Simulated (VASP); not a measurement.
# LaIn3 (Pm-3m) in VASP: a series of runs

Runs on LaIn3. Level: r2SCAN. Tasks: single point.

Everything below comes from runs of VASP 6.6.1. Logs are shortened: lines on timing, memory, paths and dates and some standing lists are left out, and cuts for length are marked.

## (1) The cell of the first run

It takes space group Pm-3m (No. 221, cubic). The conventional cell has a = 4.710 Å, b = 4.710 Å, c = 4.710 Å, α = 90.00°, β = 90.00°, γ = 90.00°. La (site symmetry m-3m) has 12 In at 3.33 Å within 4.4 Å. In (site symmetry 4/mmm) has 4 La at 3.33 Å and 8 In at 3.33 Å within 4.4 Å.

## (2) Single point, r2SCAN

The input, POSCAR:

```
LaIn3
1.0
    4.7095279014      0.0000000000      0.0000000000
    0.0000000000      4.7095279014      0.0000000000
    0.0000000000      0.0000000000      4.7095279014
La In
1 3
Direct
    0.0000000000      0.0000000000      0.0000000000
    0.5000000000      0.0000000000      0.5000000000
    0.0000000000      0.5000000000      0.5000000000
    0.5000000000      0.5000000000      0.0000000000
```

The input, INCAR.step1:

```
SYSTEM = LaIn3
PREC = Accurate
ENCUT = 520
ISMEAR = 1
SIGMA = 0.1
LREAL = .False.
LASPH = .True.
NELM = 80
NBANDS = 33
GGA = PE
ALGO = Normal
EDIFF = 1E-4
LWAVE = .True.
LCHARG = .False.
```

The input, INCAR.step2:

```
SYSTEM = LaIn3
PREC = Accurate
ENCUT = 520
EDIFF = 1E-6
ISMEAR = 1
SIGMA = 0.1
LREAL = .False.
LASPH = .True.
NELM = 80
ALGO = Normal
ISIF = 2
LWAVE = .False.
LCHARG = .False.
METAGGA = R2SCAN
LMIXTAU = .True.
NBANDS = 33
ISTART = 1
```

The input, KPOINTS:

```
Automatic mesh
0
Gamma
  5 5 5
  0 0 0
```

Potentials or basis: VASP PAW PBE potentials, release 64 (La, In_d).

The run is started by

```
$ cat potpaw_PBE.64/La/POTCAR potpaw_PBE.64/In_d/POTCAR > POTCAR
$ cp INCAR.step1 INCAR
$ mpirun -np 1 vasp_std > vasp.out
$ cp INCAR.step2 INCAR
$ mpirun -np 1 vasp_std > vasp.out
```

OUTCAR:

```text
SYSTEM = LaIn3
   PREC = Accurate
   ENCUT = 520
   EDIFF = 1E-6
   ISMEAR = 1
   LREAL = .False.
   LASPH = .True.
   NELM = 80
   ISIF = 2
   METAGGA = R2SCAN
   ISTART = 1

 ion  position               nearest neighbor table
   1  0.000  0.000  0.000-   2 3.33   3 3.33   4 3.33   2 3.33   3 3.33   3 3.33   4 3.33   3 3.33
                             2 3.33   4 3.33   2 3.33   4 3.33
   2  0.500  0.000  0.500-   1 3.33   3 3.33   4 3.33   1 3.33   4 3.33   3 3.33   4 3.33   4 3.33
                             1 3.33   3 3.33   1 3.33   3 3.33
   3  0.000  0.500  0.500-   1 3.33   2 3.33   4 3.33   1 3.33   4 3.33   1 3.33   2 3.33   1 3.33
                             2 3.33   4 3.33   4 3.33   2 3.33
   4  0.500  0.500  0.000-   1 3.33   2 3.33   3 3.33   2 3.33   3 3.33   1 3.33   2 3.33   2 3.33
                             1 3.33   3 3.33   3 3.33   1 3.33

  LATTYP: Found a simple cubic cell.
 ALAT       =     4.7095279014

  Lattice vectors:

 A1 = (   4.7095279014,   0.0000000000,   0.0000000000)
 A2 = (   0.0000000000,   4.7095279014,   0.0000000000)
 A3 = (   0.0000000000,   0.0000000000,   4.7095279014)

Analysis of symmetry for initial positions (statically):
=====================================================================
 Subroutine PRICEL returns:
 Original cell was already a primitive cell.

 Routine SETGRP: Setting up the symmetry group for a
 simple cubic supercell.

 Subroutine GETGRP returns: Found 48 space group operations
 (whereof 48 operations were pure point group operations)
 out of a pool of 48 trial point group operations.

The static configuration has the point symmetry O_h .

Analysis of symmetry for dynamics (positions and initial velocities):
=====================================================================
 Subroutine PRICEL returns:
 Original cell was already a primitive cell.

 Routine SETGRP: Setting up the symmetry group for a
 simple cubic supercell.

 Subroutine GETGRP returns: Found 48 space group operations
 (whereof 48 operations were pure point group operations)
 out of a pool of 48 trial point group operations.

The dynamic configuration has the point symmetry O_h .

 Subroutine INISYM returns: Found 48 space group operations
 (whereof 48 operations are pure point group operations),
 and found     1 'primitive' translations

----------------------------------------------------------------------------------------

                                     Primitive cell

  volume of cell :     104.4557

  direct lattice vectors                    reciprocal lattice vectors
     4.709527901  0.000000000  0.000000000     0.212335508  0.000000000  0.000000000
     0.000000000  4.709527901  0.000000000     0.000000000  0.212335508  0.000000000
     0.000000000  0.000000000  4.709527901     0.000000000  0.000000000  0.212335508

  length of vectors
     4.709527901  4.709527901  4.709527901     0.212335508  0.212335508  0.212335508

  position of ions in fractional coordinates (direct lattice)
     0.000000000  0.000000000  0.000000000
     0.500000000  0.000000000  0.500000000
     0.000000000  0.500000000  0.500000000
     0.500000000  0.500000000  0.000000000

  ion indices of the primitive-cell ions
   primitive index   ion index
                 1           1
                 2           2
                 3           3
                 4           4

----------------------------------------------------------------------------------------

 KPOINTS: Automatic mesh

Automatic generation of k-mesh.
 Grid dimensions read from file:
 generate k-points for:    5    5    5

 Generating k-lattice:

  Cartesian coordinates                     Fractional coordinates (reciprocal lattice)
     0.042467102  0.000000000  0.000000000     0.200000000  0.000000000  0.000000000
     0.000000000  0.042467102  0.000000000     0.000000000  0.200000000  0.000000000
     0.000000000  0.000000000  0.042467102     0.000000000  0.000000000  0.200000000

  Length of vectors
     0.042467102  0.042467102  0.042467102

  Shift w.r.t. Gamma in fractional coordinates (k-lattice)
     0.000000000  0.000000000  0.000000000

 Subroutine IBZKPT returns following result:
 ===========================================

 Found     10 irreducible k-points:

 Following reciprocal coordinates:
            Coordinates               Weight
  0.000000  0.000000  0.000000      1.000000
  0.200000  0.000000  0.000000      6.000000
  0.400000  0.000000  0.000000      6.000000
  0.200000  0.200000  0.000000     12.000000
  0.400000  0.200000  0.000000     24.000000
  0.400000  0.400000  0.000000     12.000000
  0.200000  0.200000  0.200000      8.000000
  0.400000  0.200000  0.200000     24.000000
  0.400000  0.400000  0.200000     24.000000
  0.400000  0.400000  0.400000      8.000000
   k-points           NKPTS =     10   k-points in BZ     NKDIM =     10   number of bands    NBANDS=     33
   number of dos      NEDOS =    301   number of ions     NIONS =      4
   total plane-waves  NPLWV =  46656
   dimension x,y,z NGX =    36 NGY =   36 NGZ =   36
   dimension x,y,z NGXF=    72 NGYF=   72 NGZF=   72
   ions per type =               1   3
   NGX,Y,Z   is equivalent  to a cutoff of  12.71, 12.71, 12.71 a.u.
   NGXF,Y,Z  is equivalent  to a cutoff of  25.42, 25.42, 25.42 a.u.
 SYSTEM =  LaIn3
   PREC   = accura    normal or accurate (medium, high low for compatibility)
   ISTART =      1    job   : 0-new  1-cont  2-samecut
   ICHARG =      0    charge: 1-file 2-atom 10-const
   ISPIN  =      1    spin polarized calculation?
   LNONCOLLINEAR =      F non collinear calculations
   LSORBIT =      F    spin-orbit coupling
   LASPH  =      T    aspherical Exc in radial PAW
   ENCUT  =  520.0 eV  38.22 Ry    6.18 a.u.   8.76  8.76  8.76*2*pi/ulx,y,z
   NELM   =     80;   NELMIN=  2; NELMDL=  0     # of ELM steps
   EDIFF  = 0.1E-05   stopping-criterion for ELM
   LREAL  =      F    real-space projection
   EDIFFG = 0.1E-04   stopping-criterion for IOM
   NSW    =      0    number of steps for IOM
   IBRION =     -1    ionic relax: 0-MD 1-quasi-New 2-CG
   NFREE  =      0    steps in history (QN), initial steepest desc. (CG)
   ISIF   =      2    stress and relaxation
   ISYM   =      2    0-nonsym 1-usesym 2-fastsym
   POTIM  = 0.5000    time-step for ionic-motion
   TEBEG  =    0.0;   TEEND  =   0.0 temperature during run
   PSTRESS=    0.0 pullay stress
   NELECT =      50.0000    total number of electrons
   NUPDOWN=      -1.0000    fix difference up-down
   EMIN   =  10.00;   EMAX   =-10.00  energy-range for DOS
   EFERMI =   0.00;   METHOD = LEGACY
   ISMEAR =     1;   SIGMA  =   0.10  broadening in eV -4-tet -1-fermi 0-gaus
   EFERMI_NEDOS =   21; number of points for ismear=-14 and -15
   IALGO  =     38    algorithm
   IMIX   =      4    mixing-type and parameters
     AMIX     =   0.40;   BMIX     =  1.00
     AMIX_MAG =   1.60;   BMIX_MAG =  1.00
  volume/ion in A,a.u.               =      26.11       176.23
  Fermi-wavevector in a.u.,A,eV,Ry     =   1.280622  2.420024 22.313438  1.639991
  Thomas-Fermi vector in A             =   2.413039
   LORBIT       =      0    0 simple, 1 ext, 2 COOP (PROOUT), +10 PAW based schemes
   METAGGA = R2SCAN    functional components
   LHFCALC =     F    Hartree Fock is set to
   AEXX    =    0.0000 exact exchange contribution
   IVDW    =     0    specifies the selected vdW correction
   LEPSILON=     F    determine dielectric tensor
   LRPA    =     F    only Hartree local field effects (RPA)
 non-spin polarized calculation
 Methfessel and Paxton  Order N= 1 SIGMA  =   0.10
  energy-cutoff  :      520.00
  volume of cell :      104.46
 maximum number of plane-waves:      2826
 NGX is ok and might be reduce to    36
   NGX = 17   NGY = 17   NGZ = 17

 number of electron      50.0000021 magnetization

 Free energy of the ion-electron system (eV)
  ---------------------------------------------------
  ext. energy  EPLUGINS =         0.00000000
  ---------------------------------------------------
  free energy    TOTEN  =       -99.82374660 eV

  energy without entropy =      -99.82504368  energy(sigma->0) =      -99.82417896

 E-fermi :   8.4354     XC(G=0): -11.3315

 val. band max:        8.3120465264   @ k =   0.4000   0.4000   0.2000
 cond. band min:       8.4857430564   @ k =   0.4000   0.2000   0.0000
 fundamental gap:      0.1736965300
 Fermi energy:         8.4354378058

 k-point     1 :       0.0000    0.0000    0.0000
  band No.  band energies     occupation
      1     -25.1553      2.00000
      2      -8.5260      2.00000
      3      -8.5260      2.00000
      4      -8.5260      2.00000
      5      -6.6757      2.00000
      6      -6.6757      2.00000
[... 25 lines left out ...]
     32      11.1283      0.00000
     33      11.4123      0.00000

 k-point     2 :       0.2000    0.0000    0.0000
  band No.  band energies     occupation
      1     -25.1531      2.00000
      2      -8.6142      2.00000
      3      -8.5517      2.00000
      4      -8.5517      2.00000
      5      -6.6644      2.00000
      6      -6.6181      2.00000
[... 25 lines left out ...]
     32      11.1801      0.00000
     33      11.3744      0.00000

 k-point     3 :       0.4000    0.0000    0.0000
  band No.  band energies     occupation
      1     -25.1496      2.00000
      2      -8.7473      2.00000
      3      -8.5913      2.00000
      4      -8.5913      2.00000
      5      -6.6438      2.00000
      6      -6.5011      2.00000
[... 25 lines left out ...]
     32      11.2214      0.00000
     33      11.2534      0.00000

 k-point     4 :       0.2000    0.2000    0.0000
  band No.  band energies     occupation
      1     -25.1511      2.00000
      2      -8.6489      2.00000
      3      -8.5938      2.00000
      4      -8.5750      2.00000
      5      -6.6183      2.00000
      6      -6.6134      2.00000
[... 25 lines left out ...]
     32      11.2028      0.00000
     33      11.4533      0.00000

 k-point     5 :       0.4000    0.2000    0.0000
  band No.  band energies     occupation
      1     -25.1478      2.00000
      2      -8.7325      2.00000
      3      -8.6309      2.00000
      4      -8.6111      2.00000
      5      -6.6031      2.00000
      6      -6.5380      2.00000
[... 25 lines left out ...]
     32      11.2284      0.00000
     33      11.3278      0.00000

 k-point     6 :       0.4000    0.4000    0.0000
  band No.  band energies     occupation
      1     -25.1450      2.00000
      2      -8.7117      2.00000
      3      -8.6918      2.00000
      4      -8.6419      2.00000
      5      -6.5415      2.00000
      6      -6.5196      2.00000
[... 25 lines left out ...]
     32      11.2075      0.00000
     33      11.2387      0.00000

 k-point     7 :       0.2000    0.2000    0.2000
  band No.  band energies     occupation
      1     -25.1492      2.00000
      2      -8.6811      2.00000
      3      -8.6000      2.00000
      4      -8.6000      2.00000
      5      -6.6210      2.00000
      6      -6.5851      2.00000
[... 25 lines left out ...]
     32      11.1548      0.00000
     33      11.4704      0.00000

 k-point     8 :       0.4000    0.2000    0.2000
  band No.  band energies     occupation
      1     -25.1462      2.00000
      2      -8.7204      2.00000
      3      -8.6548      2.00000
      4      -8.6100      2.00000
      5      -6.5902      2.00000
      6      -6.5333      2.00000
[... 25 lines left out ...]
     32      11.1783      0.00000
     33      11.2995      0.00000

 k-point     9 :       0.4000    0.4000    0.2000
  band No.  band energies     occupation
      1     -25.1436      2.00000
      2      -8.7003      2.00000
      3      -8.6708      2.00000
      4      -8.6339      2.00000
      5      -6.5540      2.00000
      6      -6.5255      2.00000
[... 25 lines left out ...]
     32      11.1905      0.00000
     33      11.2534      0.00000

 k-point    10 :       0.4000    0.4000    0.4000
  band No.  band energies     occupation
      1     -25.1413      2.00000
      2      -8.6675      2.00000
      3      -8.6361      2.00000
      4      -8.6361      2.00000
      5      -6.5618      2.00000
      6      -6.5312      2.00000
[... 25 lines left out ...]
     32      11.1318      0.00000
     33      11.2859      0.00000

------------------------ aborting loop because EDIFF is reached ----------------------------------------

  FORCE on cell =-STRESS in cart. coord.  units (eV):
  Direction    XX          YY          ZZ          XY          YZ          ZX
  --------------------------------------------------------------------------------------
  -------------------------------------------------------------------------------------
  Total        1.1155393      1.1155393      1.1155393     -0.0000000      0.0000000      0.0000000
  in kB       17.1105246     17.1105246     17.1105246     -0.0000000      0.0000000      0.0000000
  external PRESSURE =      17.1105246 kB  Pullay stress =       0.0000000 kB

 VOLUME and BASIS-vectors are now :
 -----------------------------------------------------------------------------
  energy-cutoff  :      520.00
  volume of cell :      104.46
      direct lattice vectors                 reciprocal lattice vectors
     4.709527901  0.000000000  0.000000000     0.212335508  0.000000000  0.000000000
     0.000000000  4.709527901  0.000000000     0.000000000  0.212335508  0.000000000
     0.000000000  0.000000000  4.709527901     0.000000000  0.000000000  0.212335508

 POSITION                                       TOTAL-FORCE (eV/Angst)
 -----------------------------------------------------------------------------------
      0.00000      0.00000      0.00000         0.000000      0.000000      0.000000
      2.35476      0.00000      2.35476         0.000000      0.000000      0.000000
      0.00000      2.35476      2.35476         0.000000      0.000000      0.000000
      2.35476      2.35476      0.00000         0.000000      0.000000      0.000000
 -----------------------------------------------------------------------------------
    total drift:                                0.000000      0.000000      0.000000

  FREE ENERGIE OF THE ION-ELECTRON SYSTEM (eV)
  ---------------------------------------------------
  free  energy   TOTEN  =       -99.8237466036 eV

  energy  without entropy=      -99.8250436764  energy(sigma->0) =      -99.82417896
```

Run time: 2.1 min. Hardware: 1 thread of AMD EPYC 9R45 (Zen 5), shared host; peak memory 0.21 GiB.

Results:

```yaml
Free_energy: -99.8237 eV
Pressure: 1.7 GPa
Band_gap_on_the_k_mesh: zero (bands 25 and 26 overlap by 1.47 eV)
```

Caveat: the PAW data sets were made with another functional, which shifts forces and pressure a little; spin-orbit coupling is left out, which moves the levels of the heavy elements.

## (3) Single point, r2SCAN

This run uses another cell than the first one, of 27.20 Å³/atom.

The input, POSCAR:

```
LaIn3
1.0
    4.7740500000      0.0000000000      0.0000000000
    0.0000000000      4.7740500000      0.0000000000
    0.0000000000      0.0000000000      4.7740500000
La In
1 3
Direct
    0.0000000000      0.0000000000      0.0000000000
    0.5000000000      0.0000000000      0.5000000000
    0.0000000000      0.5000000000      0.5000000000
    0.5000000000      0.5000000000      0.0000000000
```

The input, INCAR.step1:

```
SYSTEM = LaIn3
PREC = Accurate ; ENCUT = 520
ISMEAR = 1 ; SIGMA = 0.1
LREAL = .FALSE. ; LASPH = .TRUE.
NELM = 60 ; NBANDS = 33
GGA = PE ; ALGO = Normal
EDIFF = 1E-4 ; LWAVE = .TRUE.
LCHARG = .FALSE.
```

The input, INCAR.step2:

```
SYSTEM = LaIn3
PREC = Accurate ; ENCUT = 520
EDIFF = 1E-6 ; ISMEAR = 1
SIGMA = 0.1 ; LREAL = .FALSE.
LASPH = .TRUE. ; NELM = 60
ALGO = Normal ; ISIF = 2
LWAVE = .FALSE. ; LCHARG = .FALSE.
METAGGA = R2SCAN ; LMIXTAU = .TRUE.
NBANDS = 33 ; ISTART = 1
```

The input, KPOINTS:

```
regular mesh
0
G
  5 5 5
  0 0 0
```

Potentials or basis: VASP PAW PBE potentials, release 64 (La, In_d).

The run is started by

```
$ cat potpaw_PBE.64/La/POTCAR potpaw_PBE.64/In_d/POTCAR > POTCAR
$ cp INCAR.step1 INCAR
$ mpirun -np 1 vasp_std > vasp.out
$ cp INCAR.step2 INCAR
$ mpirun -np 1 vasp_std > vasp.out
```

It took 1.8 min on 1 thread of Intel Xeon 8481C, shared host; peak memory 0.24 GiB.

The run converged. Its results:

- Free energy: -99.8386 eV
- Pressure: -0.6 GPa
- Band gap on the k mesh: zero (bands 25 and 26 overlap by 1.42 eV)

Levels at points of the mesh, in eV from the Fermi level:
```csv
k point,band 21,band 22,band 23,band 24,band 25,band 26,band 27,band 28,band 29,band 30
"(0.00, 0.00, 0.00)",-2.94,-2.94,-1.06,-1.06,-1.06,1.96,1.96,1.96,2.50,2.50
```

Caveat: an empty level that is flat over the whole mesh can mark a ghost state of the potentials, or a narrow d or f band; the PAW data sets were made with another functional, which shifts forces and pressure a little; spin-orbit coupling is left out, which moves the levels of the heavy elements.

The gap in the log of VASP goes by the Fermi energy; the results here count the filled bands.